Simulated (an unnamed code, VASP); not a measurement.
# Ga2O3: VASP beside the unnamed code, part 2 of 2

Aim: how closely do two programs agree when they are given the same cell, functional and k mesh? The cell is taken from a series of runs on this material, whose earlier steps may have relaxed, scaled, displaced or heated it; both programs get it as it stands.

VASP 6.6.1 and the unnamed code.

So far: Set-up; VASP: G0W0 gap, PBE.

## (3) the unnamed code: G0W0 gap, PBE

Level of this step: the unnamed code beside VASP: G0W0 on Kohn-Sham DFT, plane waves, PBE (unnamed code).

Unnamed-code runs on norm-conserving files, of PseudoDojo where its log says so.

The same cell, functional and mesh now go to the unnamed code.

Input file input.yaml:

```yaml
crystal:
  lattice:
    - [6.107, -1.51855, 0.0]
    - [6.107, 1.51855, 0.0]
    - [-1.3859888959, 0.0, 5.630008738]
  atoms:
    - { symbol: Ga, position: [0.0905, 0.0905, 0.7946] }
    - { symbol: Ga, position: [0.9095, 0.9095, 0.2054] }
    - { symbol: Ga, position: [0.65866, 0.65866, 0.31402] }
    - { symbol: Ga, position: [0.34134, 0.34134, 0.68598] }
    - { symbol: O, position: [0.1645, 0.1645, 0.1098] }
    - { symbol: O, position: [0.8355, 0.8355, 0.8902] }
    - { symbol: O, position: [0.1733, 0.1733, 0.5632] }
    - { symbol: O, position: [0.8267, 0.8267, 0.4368] }
    - { symbol: O, position: [0.4959, 0.4959, 0.2566] }
    - { symbol: O, position: [0.5041, 0.5041, 0.7434] }
kpoints:
  mp_grid: { grid: [4, 4, 2] }
hamiltonian:
  xc: pbe
  pseudopotentials: { kind: nc, accuracy: stringent }
scf:
  occupations: { method: fixed }
gw:
  n_empty_bands: 96
  ecut_chi: 114.29
  qp_bands: [v2, c2]
  qp_kpoints: [[0.5, 0.5, 0.5], [0.0, 0.0, 0.0]]
  screening: { model: godby_needs }
  pair_densities: pseudo
  plasmon_pole_fit_frequency: 39.8061
basis:
  ecutwfc: 1224.51
```

Command:

```
$ dft run input.yaml --threads 16 --pin off --max-ram 29491MiB --backend cpu --events-out ev --progress --plain --runs-dir out
```

Numbers of over 12 decimals in the logs are rounded to 6 here.

What it wrote:

```text
Warning: basis.ecutwfc = 1224.51 eV is below the records' recommended 1551.049016 eV, and the density's cutoff is lower with it unless basis.ecutrho_ratio is high enough to keep the records' density cutoff: compare with a run at a higher cutoff
Warning: basis.ecutrho_ratio 4 (ecutrho = 4898.04 eV, dense FFT grid 72×72×72): the grid does not resolve the core-correction charge of Ga (measure 0.10 e/Å^2.5); warned from 0.08. The energy and each atom's force then go with where the atoms sit on the grid: [figures from the program's tests cut] If this deck is also warned that a cutoff or its ratio is below what is recommended, mend that before anything below. First try basis.xc_grid, which is 1 on this run (the dense grid itself), where it is not refused (2, then 3). Above 1 the core-correction charge is laid on the exchange–correlation grid, and this warning is never given, whether or not the level is enough: [rest of the remark cut]
Engine: dft, aarch64-unknown-linux-gnu
Pseudopotentials: kind: nc
Pseudopotential: Ga, nc, valence charge 21, recommended cutoff 1551.049016 eV (normal), Ga.nc.paw (PseudoDojo's, or run here from an input of PseudoDojo's; its table is named by hamiltonian.pseudopotentials.accuracy)
Pseudopotential: O, nc, valence charge 6, recommended cutoff 1251.723767 eV (normal), O.nc.paw (PseudoDojo's, or run here from an input of PseudoDojo's; its table is named by hamiltonian.pseudopotentials.accuracy)
Functional definition: PBE
  parameter kappa = 0.804
  parameter beta = 0.066725
  exchange = pbe_x(kappa = kappa, mu = beta*pi^2/3)
  correlation = pbe_c(beta = beta)
Crystal: 10 atoms, lattice volume = 104.423 Å³
Basis set: ecut = 1224.51 eV, 10161 PW (Γ)
Bands: 72, of which v1, the nominal top of the filled ones, is band 60 counted from 1 (59 counted from 0)
Symmetry: 4 space group operations
Space group: C2/m (ITA 12), of the structure as read, at distance tolerance 4.7e-5 Å
k-points: 14 of 32
Non-local potential: Ga, projectors of the file, l = 0: 2, l = 1: 2, l = 2: 2
Non-local potential: O, projectors of the file, l = 0: 2, l = 1: 2, l = 2: 1
Initial density: superposition of atomic densities (chi_scale 0.1, normalization cell, long waves kept (reshape's long-wave potential 0.04 eV rms))
Initial wavefunctions: pseudopotential atomic-orbital guess
Functional: x = pbe(κ = 0.804, μ = 0.219515), c = pbe(β = 0.066725)
SCF iter   1: F=—  HF=-29742.841819 eV  |F-HF|=—  |Δ(HF+E_count)|=         —  Δρ=1.35e-1  dr2=7.93e0  ethr=3.10e-3  ⟨swp⟩=5.1  Hψ=3193  notcnv=0  defer=140
preconditioner: auto → Resta (q_TF=auto, 2.792 Å⁻¹)  ε∞=4.0  [insulator: Δε(μ)=2.426 eV  Ē_g=19.673 eV  n_scr=42 (ndim 8)  ℏωp=34.1 eV  f_vac=0.002  ε∞_Penn≈4.0]
SCF iter   2: F=—  HF=-29740.148520 eV  |F-HF|=—  |Δ(HF+E_count)|=    2.69e0  Δρ=5.01e-2  dr2=1.27e0  ethr=3.10e-3  ⟨swp⟩=3.0  Hψ=2520  notcnv=0  defer=140
SCF iter   3: F=—  HF=-29739.814424 eV  |F-HF|=—  |Δ(HF+E_count)|=   3.34e-1  Δρ=1.45e-2  dr2=1.38e-1  ethr=1.06e-3  ⟨swp⟩=2.4  Hψ=1523  notcnv=0  defer=140
SCF iter   4: F=—  HF=-29739.820903 eV  |F-HF|=—  |Δ(HF+E_count)|=   6.48e-3  Δρ=5.60e-3  dr2=2.52e-2  ethr=1.15e-4  ⟨swp⟩=2.0  Hψ=1561  notcnv=0  defer=140
SCF iter   5: F=—  HF=-29739.819033 eV  |F-HF|=—  |Δ(HF+E_count)|=   1.87e-3  Δρ=1.85e-3  dr2=1.67e-3  ethr=2.10e-5  ⟨swp⟩=2.1  Hψ=1615  notcnv=0  defer=140
SCF iter   6: F=—  HF=-29739.820870 eV  |F-HF|=—  |Δ(HF+E_count)|=   1.84e-3  Δρ=4.66e-4  dr2=1.36e-4  ethr=1.40e-6  ⟨swp⟩=2.0  Hψ=1674  notcnv=0  defer=140
SCF iter   7: F=—  HF=-29739.820952 eV  |F-HF|=—  |Δ(HF+E_count)|=   8.14e-5  Δρ=1.67e-4  dr2=1.96e-5  ethr=1.13e-7  ⟨swp⟩=2.0  Hψ=1538  notcnv=0  defer=117
SCF iter   8: F=—  HF=-29739.820966 eV  |F-HF|=—  |Δ(HF+E_count)|=   1.46e-5  Δρ=4.05e-5  dr2=9.98e-7  ethr=1.63e-8  ⟨swp⟩=2.0  Hψ=1561  notcnv=0  defer=83
SCF iter   9: F=—  HF=-29739.820967 eV  |F-HF|=—  |Δ(HF+E_count)|=   1.00e-6  Δρ=2.62e-5  dr2=5.23e-7  ethr=8.32e-10  ⟨swp⟩=2.0  Hψ=1545  notcnv=0  defer=83
SCF iter  10: F=-29739.820967 eV  HF=-29739.820967 eV  |F-HF|=2.39e-8  |Δ(HF+E_count)|=   5.14e-8  Δρ=5.78e-6  dr2=1.75e-8  ethr=8.33e-11  ⟨swp⟩=9.0  Hψ=4359  notcnv=0
SCF 1 converged in 10 iterations: F = -29739.820967 eV  dr2 = 1.75e-8
NSCF: frozen V_eff on 14 k-points
G₀W₀ screening: q 1/14
[... further progress lines ...]
NSCF: frozen V_eff on 1 k-points
NSCF: frozen V_eff on 1 k-points
[...]
SCF converged after 10 iterations
Free energy (F): -29739.820967 eV
Harris-Foulkes:  -29739.820967 eV  (|F-HF|=2.39e-8)
Internal energy: -29739.820967 eV  (E = F + TS)
E sigma→0 (E₀):  -29739.820967 eV
Fermi energy:    9.967683 eV
--- Per-component energies (eV) ---
  E_band       = -2970.167789
  E_kinetic    = 15003.295868
  E_local      = -30278.618234  (includes V_loc(G=0)·N_el)
  E_nonlocal   = -6923.195999
  E_hartree    = 11578.241425
  E_xc         = -3514.130088
  E_vxc        = -3928.131875  (∫ρ·V_xc dr)
  E_ewald      = -15605.413939
  E_smearing   = -0.000000  (= −TS)
  E_closure    = 0.000000  (closes the sum)
  Σ components = -29739.820967   (vs F -29739.820967, Δ=0.00e0)
--- Band table (eV; the first three rows and the last of 14) ---
  k-point 0: bands = [... 56 lower, 9.3130, 9.4988, 9.6880, 9.9487, 12.4258, 15.7113, 16.7481, 16.7794, ... 8 higher]
  k-point 1: bands = [... 56 lower, 9.3249, 9.3427, 9.4670, 9.6730, 14.7881, 14.9108, 16.7396, 17.2365, ... 8 higher]
  k-point 2: bands = [... 56 lower, 8.9248, 9.2391, 9.4511, 9.9227, 14.7482, 16.3118, 16.9758, 18.0187, ... 8 higher]
  k-point 13: bands = [... 56 lower, 9.3333, 9.3618, 9.3796, 9.9677, 15.1998, 15.3301, 16.2681, 16.5587, ... 8 higher]
--- G₀W₀: ω_p = 39.8061 eV, 32 q-points, 96 empty bands' worth ---
  eigenvalues of the whole cell's RPA ε∞ on this k-mesh (on a slab, of 1 + 4πα/V) = 3.8795, 4.0961, 4.3246; static W/v taken at q = 0 is 0.235283
  GN-PPA: 615566/2673925 pairs with Re ω̃² < 0 across q-mesh
    ik  band        ε_KS         Σx   Σc(E_QP)       V_xc       Z   E_QP_lin       E_QP  E_QP is
     0    59      9.6880   -26.1367     5.0539   -20.6159  0.7965     9.2197     9.2210  root
     0    60      9.9487   -26.7699     5.3069   -20.9732  0.7965     9.4575     9.4589  root
     0    61     12.4258   -10.9106    -3.1531   -15.1088  0.8456    13.4742    13.4709  root
     0    62     15.7113   -10.5227    -3.7726   -15.8984  0.8383    17.3246    17.3143  root
    13    59      9.3796   -26.2731     5.1792   -20.5677  0.7971     8.8520     8.8534  root
    13    60      9.9677   -26.2534     5.3379   -20.4236  0.7947     9.4743     9.4757  root
    13    61     15.1998   -11.9175    -3.3976   -16.8678  0.8349    16.7613    16.7525  root
    13    62     15.3301   -11.2323    -3.5001   -16.2574  0.8339    16.8641    16.8550  root
```

Wall time 2 min (16 threads of Arm Neoverse N1, shared host); peak memory 3.1 GiB.

In the SCF lines HF is the Harris–Foulkes energy and dr2 the Hartree energy of the density residual, in eV; the loop may stop once dr2 is under the threshold and the program's other checks hold. Hψ counts applications of the Hamiltonian.

## (4) Differences

Known differences besides the potentials themselves: fixed occupations in the unnamed code, narrow Gaussian smearing in VASP; VASP integrates the frequencies in full, the unnamed code fits a plasmon pole; the data sets hold 120 valence electrons in the unnamed code (on norm-conserving files, of PseudoDojo where its log says so) and 88 in VASP; the cutoff is 1224.51 eV in the unnamed code and 440 eV in VASP; VASP leaves aspherical gradient terms in its spheres out (LASPH is not set), the unnamed code keeps them; the unnamed code's G0W0 levels solve the quasiparticle equation, VASP's are linearised; the unnamed code's log warns that its cutoff lies below the recommended one. Total energies have different zeros and are not compared.

Both answers:

```
                   quantity  unnamed  VASP  difference
  G0W0 gap on the mesh (eV)    4.00  4.26       -0.26
Kohn-Sham gap under it (eV)    2.46  2.41       +0.05
```

## (5) Outcome

- difference in G0W0 gap on the mesh (G0W0 gap, PBE): -0.26 eV

What this shows: The difference in G0W0 gap on the mesh is -0.26 eV (G0W0 gap, PBE). The data sets hold unlike numbers of valence electrons (120 in the unnamed code and 88 in VASP), so part of the differences may come from the potentials. What causes the difference of the G0W0 gap, PBE pair stays open here. How closely two codes agree says nothing of how well the functional describes the real material.

[Lines on the potential files, build, host, timing and source positions are cut from VASP's logs without a mark.]

[Logs are printed without paths, hosts, clocks, repeated set-up lines and the standing remarks that a program may print on its own settings, such as how far it seeks lower states.]

[Hosts, paths, dates, database ids (printed as entryN), source tags and the programs' standing remarks are cut or masked in the printed files.]

[VASP runs that did not converge can be left out without a line of their own.]
